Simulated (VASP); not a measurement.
# Zn15GaS16 (a cell with a defect) in VASP: further runs, part 2 of 2

VASP 6.6.1. Earlier steps stand in the parts before.

### Step 3. Single point, PBE, collinear spin

File INCAR:

```
SYSTEM = Zn15GaS16
PREC     = Accurate       ! precision mode
ENCUT    = 400            ! plane-wave cutoff, eV
EDIFF    = 1E-6           ! SCF threshold, eV
ISMEAR   = 0              ! smearing method
SIGMA    = 0.01           ! smearing width, eV
LREAL    = Auto         
LASPH    = .TRUE.         ! aspherical terms in the spheres
NELM     = 200            ! most SCF steps
ALGO     = Normal         ! electronic algorithm
ISIF     = 2              ! what is computed and relaxed
LWAVE    = .FALSE.        ! write WAVECAR
LCHARG   = .FALSE.        ! write CHGCAR
ISPIN    = 2              ! spin polarisation
MAGMOM   = 0 0 0 0 0 0 0 0 0 0 0 0 0 0 0 0.24 0 0 0.09 0 0 0.09 0.09 0 0 0 0 0.09 0 0 0 0 ! initial moments
LORBIT   = 11             ! projections on sites
NUPDOWN  = 1.0            ! fixed moment
GGA      = PE             ! functional
NBANDS   = 170            ! bands
GGA_COMPAT= .FALSE.
```

File KPOINTS:

```
Automatic mesh
0
Gamma
  1 1 1
  0.25 0.25 0.25
```

File POSCAR:

```
Zn15GaS16
1.0
   -5.4436607502      5.4436607502     -5.4436607502
    5.4436607502      5.4436607502      5.4436607502
    5.4436607502     -5.4436607502     -5.4436607502
Zn Ga S
15 1 16
Direct
   -0.0017270967     -0.0034583996     -0.0007623461
   -0.0017257126      0.2488229020      0.7468221839
   -0.0020687802      0.5009136494      0.5032809072
   -0.0020768230      0.7528838901      0.2512028233
    0.2503326257      0.0009118978      0.7511900031
    0.2503031889      0.2485886958      0.5032549884
    0.2503176620      0.7529778342     -0.0011299181
    0.5026492298      0.0053140138      0.5036102671
    0.5023026800      0.2485100441      0.2512121993
    0.5023203509      0.5009152459     -0.0011359968
    0.5026630813      0.7532346001      0.7556002647
    0.7503225492      0.0009067792      0.2511917912
    0.7459224168      0.2489336542     -0.0007807463
    0.7503371975      0.5009063008      0.7511983816
    0.7546843400      0.7533019024      0.5035909669
    0.2503409827      0.5009450078      0.2511681838
    0.0027456596      0.0027802892      0.7531342940
   -0.0002366947      0.2503784839      0.4988036828
   -0.0121502346      0.5009081358      0.2512533244
   -0.0002128278      0.7485017913      0.0007018487
    0.2502787183     -0.0009700648      0.5017136960
    0.2503078174      0.2384476391      0.2512314883
    0.2502897784      0.5009129710     -0.0113918683
    0.2503230278      0.7514480748      0.7493352323
    0.5008501759     -0.0009773848      0.2512465581
    0.4978835086      0.2503935749      0.0007037868
    0.5008604291      0.5009035362      0.7493409757
    0.5128147055      0.7634352353      0.5137462209
    0.7521823386      0.0028195465      0.0036229410
    0.7522113461      0.2533269951      0.7531176249
    0.7483965357      0.5009143093      0.5017253577
    0.7484198818      0.7514341892      0.2512253015
```

Potentials or basis: VASP PAW PBE potentials, release 64 (Zn, Ga_d, S).

Run with:

```console
$ cat potpaw_PBE.64/Zn/POTCAR potpaw_PBE.64/Ga_d/POTCAR potpaw_PBE.64/S/POTCAR > POTCAR
$ mpirun -np 1 vasp_std > vasp.out
```

OUTCAR:

```text
SYSTEM = Zn15GaS16
   PREC = Accurate
   ENCUT = 400
   EDIFF = 1E-6
   ISMEAR = 0
   LREAL = Auto
   LASPH = .TRUE.
   NELM = 200
   ISIF = 2
   ISPIN = 2
   LORBIT = 11
   NUPDOWN = 1.0
   GGA = PE

 ion  position               nearest neighbor table
   1  0.998  0.997  0.999-  22 2.35  20 2.35  29 2.35  17 2.35
   2  0.998  0.249  0.747-  23 2.35  18 2.35  17 2.35  30 2.35
   3  0.998  0.501  0.503-  19 2.35  31 2.35  18 2.35  24 2.35
   4  0.998  0.753  0.251-  19 2.35  32 2.35  20 2.35  21 2.35
   5  0.250  0.001  0.751-  21 2.35  24 2.35  26 2.35  17 2.35
   6  0.250  0.249  0.503-  22 2.35  21 2.35  27 2.35  18 2.35
[... 24 lines left out ...]
  31  0.748  0.501  0.502-  14 2.35   3 2.35  15 2.35   9 2.35
  32  0.748  0.751  0.251-  12 2.35   4 2.35  15 2.35  10 2.35

  LATTYP: Found a body centered cubic cell.
 ALAT       =    10.8873215004

  Lattice vectors:

 A1 = (  -5.4436607502,   5.4436607502,  -5.4436607502)
 A2 = (   5.4436607502,   5.4436607502,   5.4436607502)
 A3 = (   5.4436607502,  -5.4436607502,  -5.4436607502)

Analysis of symmetry for initial positions (statically):
=====================================================================
 Subroutine PRICEL returns:
 Original cell was already a primitive cell.

 Routine SETGRP: Setting up the symmetry group for a
 body centered cubic supercell.

 Subroutine GETGRP returns: Found  1 space group operations
 (whereof  1 operations were pure point group operations)
 out of a pool of 48 trial point group operations.

The static configuration has the point symmetry C_1 .

Analysis of symmetry for dynamics (positions and initial velocities):
=====================================================================
 Subroutine PRICEL returns:
 Original cell was already a primitive cell.

 Routine SETGRP: Setting up the symmetry group for a
 body centered cubic supercell.

 Subroutine GETGRP returns: Found  1 space group operations
 (whereof  1 operations were pure point group operations)
 out of a pool of 48 trial point group operations.

The dynamic configuration has the point symmetry C_1 .

Analysis of structural, dynamic, and magnetic symmetry:
=====================================================================
 Subroutine PRICEL returns:
 Original cell was already a primitive cell.

 Routine SETGRP: Setting up the symmetry group for a
 body centered cubic supercell.

 Subroutine GETGRP returns: Found  1 space group operations
 (whereof  1 operations were pure point group operations)
 out of a pool of 48 trial point group operations.

The overall configuration has the point symmetry C_1 .

 Subroutine INISYM returns: Found  1 space group operations
 (whereof  1 operations are pure point group operations),
 and found     1 'primitive' translations

----------------------------------------------------------------------------------------

                                     Primitive cell

  volume of cell :     645.2576

  direct lattice vectors                    reciprocal lattice vectors
    -5.443660750  5.443660750 -5.443660750     0.000000000  0.091849956 -0.091849956
[... 130 lines left out ...]
   POTIM  = 0.5000    time-step for ionic-motion
   TEBEG  =    0.0;   TEEND  =   0.0 temperature during run
   PSTRESS=    0.0 pullay stress
   NELECT =     289.0000    total number of electrons
   NUPDOWN=       1.0000    fix difference up-down
   EMIN   =  10.00;   EMAX   =-10.00  energy-range for DOS
   EFERMI =   0.00;   METHOD = LEGACY
   ISMEAR =     0;   SIGMA  =   0.01  broadening in eV -4-tet -1-fermi 0-gaus
   EFERMI_NEDOS =   21; number of points for ismear=-14 and -15
   IALGO  =     38    algorithm
   IMIX   =      4    mixing-type and parameters
     AMIX     =   0.40;   BMIX     =  1.00
     AMIX_MAG =   1.60;   BMIX_MAG =  1.00
  volume/ion in A,a.u.               =      20.16       136.08
  Fermi-wavevector in a.u.,A,eV,Ry     =   1.252554  2.366984 21.346059  1.568891
  Thomas-Fermi vector in A             =   2.386449
   LORBIT       =     11    0 simple, 1 ext, 2 COOP (PROOUT), +10 PAW based schemes
   GGA     = PE    functional components
   LHFCALC =     F    Hartree Fock is set to
   AEXX    =    0.0000 exact exchange contribution
   IVDW    =     0    specifies the selected vdW correction
   LEPSILON=     F    determine dielectric tensor
   LRPA    =     F    only Hartree local field effects (RPA)
 spin polarized calculation
 Gauss-broadening in eV      SIGMA  =   0.01
  energy-cutoff  :      400.00
  volume of cell :      645.26
 maximum number of plane-waves:     11800
 NGX is ok and might be reduce to    64
   NGX = 31   NGY = 31   NGZ = 31

 number of electron     288.9999971 magnetization       0.9999942

 Free energy of the ion-electron system (eV)
  ---------------------------------------------------
  ext. energy  EPLUGINS =         0.00000000
  ---------------------------------------------------
  free energy    TOTEN  =      -109.17616558 eV

  energy without entropy =     -109.17616558  energy(sigma->0) =     -109.17616558

 E-fermi :   1.6388     XC(G=0):  -9.5374

 val. band max:        4.1866946994   @ k =   0.2500   0.2500   0.2500
 cond. band min:       4.4725565111   @ k =   0.2500   0.2500   0.2500
 fundamental gap:      0.2858618117
 Fermi energy:         4.2872283911

 spin component 1

 k-point     1 :       0.2500    0.2500    0.2500
  band No.  band energies     occupation
      1     -11.5847      1.00000
      2     -11.5846      1.00000
      3     -11.5844      1.00000
      4     -11.4662      1.00000
      5     -11.4662      1.00000
      6     -10.5993      1.00000
[... 148 lines left out ...]
    155       6.2963      0.00000
    156       6.3193      0.00000
 Fermi energy:         1.6387645199

 spin component 2

 k-point     1 :       0.2500    0.2500    0.2500
  band No.  band energies     occupation
      1     -11.4940      1.00000
      2     -11.4939      1.00000
      3     -11.4938      1.00000
      4     -11.3743      1.00000
      5     -11.3743      1.00000
      6     -10.5552      1.00000
[... 148 lines left out ...]
    155       6.3040      0.00000
    156       6.3326      0.00000
 [bands above 156 left out]

------------------------ aborting loop because EDIFF is reached ----------------------------------------

  FORCE on cell =-STRESS in cart. coord.  units (eV):
  Direction    XX          YY          ZZ          XY          YZ          ZX
  --------------------------------------------------------------------------------------
  -------------------------------------------------------------------------------------
  Total        5.0076313      5.0107702      5.0089992     -0.0042178      0.0071169      0.0021064
  in kB       12.4339691     12.4417630     12.4373655     -0.0104729      0.0176713      0.0052302
  external PRESSURE =      12.4376992 kB  Pullay stress =       0.0000000 kB

 VOLUME and BASIS-vectors are now :
 -----------------------------------------------------------------------------
  energy-cutoff  :      400.00
  volume of cell :      645.26
      direct lattice vectors                 reciprocal lattice vectors
    -5.443660750  5.443660750 -5.443660750     0.000000000  0.091849956 -0.091849956
     5.443660750  5.443660750  5.443660750     0.091849956  0.091849956  0.000000000
     5.443660750 -5.443660750 -5.443660750     0.091849956  0.000000000 -0.091849956

 POSITION                                       TOTAL-FORCE (eV/Angst)
 -----------------------------------------------------------------------------------
      5.43009      5.41958     -5.44894        -0.001925     -0.001847     -0.000611
     -0.01431      2.72333     -8.14521        -0.001037      0.001423      0.002824
      0.03410      5.41951     -5.44529         0.001251      0.000027      0.000454
      0.03355      8.16334     -2.70137         0.002346      0.000538      0.000678
      2.73146     -2.72153     -5.44699         0.002199     -0.000823     -0.000030
      2.73022     -0.02375     -2.74888        -0.001306     -0.001601     -0.002005
[... 24 lines left out ...]
      1.38401      4.06960     -4.07843         0.000512     -0.000594     -0.001606
      1.38399      6.79711     -1.35118         0.000565      0.001799      0.001100
 -----------------------------------------------------------------------------------
    total drift:                                0.012381      0.003526     -0.003936

  FREE ENERGIE OF THE ION-ELECTRON SYSTEM (eV)
  ---------------------------------------------------
  free  energy   TOTEN  =      -109.1761655834 eV

  energy  without entropy=     -109.1761655834  energy(sigma->0) =     -109.17616558

 total charge

# of ion       s       p       d       tot
------------------------------------------
    1        0.513   0.464   9.798  10.776
    2        0.513   0.464   9.798  10.776
    3        0.513   0.464   9.798  10.776
    4        0.513   0.464   9.798  10.776
    5        0.513   0.472   9.799  10.784
    6        0.513   0.464   9.798  10.776
[... 24 lines left out ...]
   31        1.313   2.436   0.000   3.749
   32        1.313   2.436   0.000   3.749
--------------------------------------------------
tot         29.783  46.405 156.965 233.153

 magnetization (x)

# of ion       s       p       d       tot
------------------------------------------
    1        0.002   0.001   0.001   0.003
    2        0.002   0.001   0.001   0.003
    3        0.002   0.001   0.001   0.003
    4        0.002   0.001   0.001   0.003
    5        0.000   0.004  -0.000   0.004
    6        0.002   0.001   0.001   0.003
[... 24 lines left out ...]
   31        0.001   0.001   0.000   0.002
   32        0.001   0.001   0.000   0.002
--------------------------------------------------
tot          0.373   0.282   0.009   0.665
```

Wall time 16 min (1 thread of Intel Xeon 8259CL, shared host); peak memory 0.81 GiB.

What came out:

```yaml
Free_energy: -109.1762 eV
Pressure: 1.2 GPa
Largest_force: 0.004 eV/Å
Net_moment: 1.00 μB per cell
Site_moments: Zn +0.00; Ga +0.28; S +0.00, +0.08 (each value once) μB
Valence_electrons_inside_the_program's_atomic_spheres: Zn 10.78; Ga 11.53; S 3.75, 3.74 (each value once)
```

Forces on the atoms (eV/Å):
```
Zn  -0.002 -0.002 -0.001
Zn  -0.001  0.001  0.003
Zn   0.001  0.000  0.000
Zn   0.002  0.001  0.001
Zn   0.002 -0.001  0.000
Zn  -0.001 -0.002 -0.002
Zn  -0.001  0.003  0.002
Zn   0.001  0.001  0.000
Zn  -0.001  0.000 -0.002
Zn  -0.002  0.004  0.000
Zn   0.002  0.001 -0.002
Zn   0.002 -0.001  0.000
Zn  -0.001 -0.001  0.001
Zn   0.002 -0.001  0.000
Zn  -0.001  0.001 -0.002
Ga  -0.001  0.000  0.001
S   -0.002  0.001  0.000
S   -0.001 -0.002  0.000
S    0.001 -0.001  0.001
S   -0.001 -0.001  0.002
S    0.001 -0.001 -0.001
S   -0.001 -0.001 -0.001
S    0.001 -0.001 -0.001
S    0.001  0.000  0.001
S   -0.002  0.002  0.000
S   -0.002 -0.001  0.001
S   -0.001  0.001 -0.002
S    0.000  0.000  0.000
S    0.000 -0.002  0.000
S    0.001  0.000  0.002
S    0.001 -0.001 -0.002
S    0.001  0.002  0.001
```

Caveat: the k points lie up to 0.82 Å⁻¹ apart, too coarse for converged energies, forces and pressures; the total moment is fixed, so each spin has its own Fermi level and the state may be an excited one.
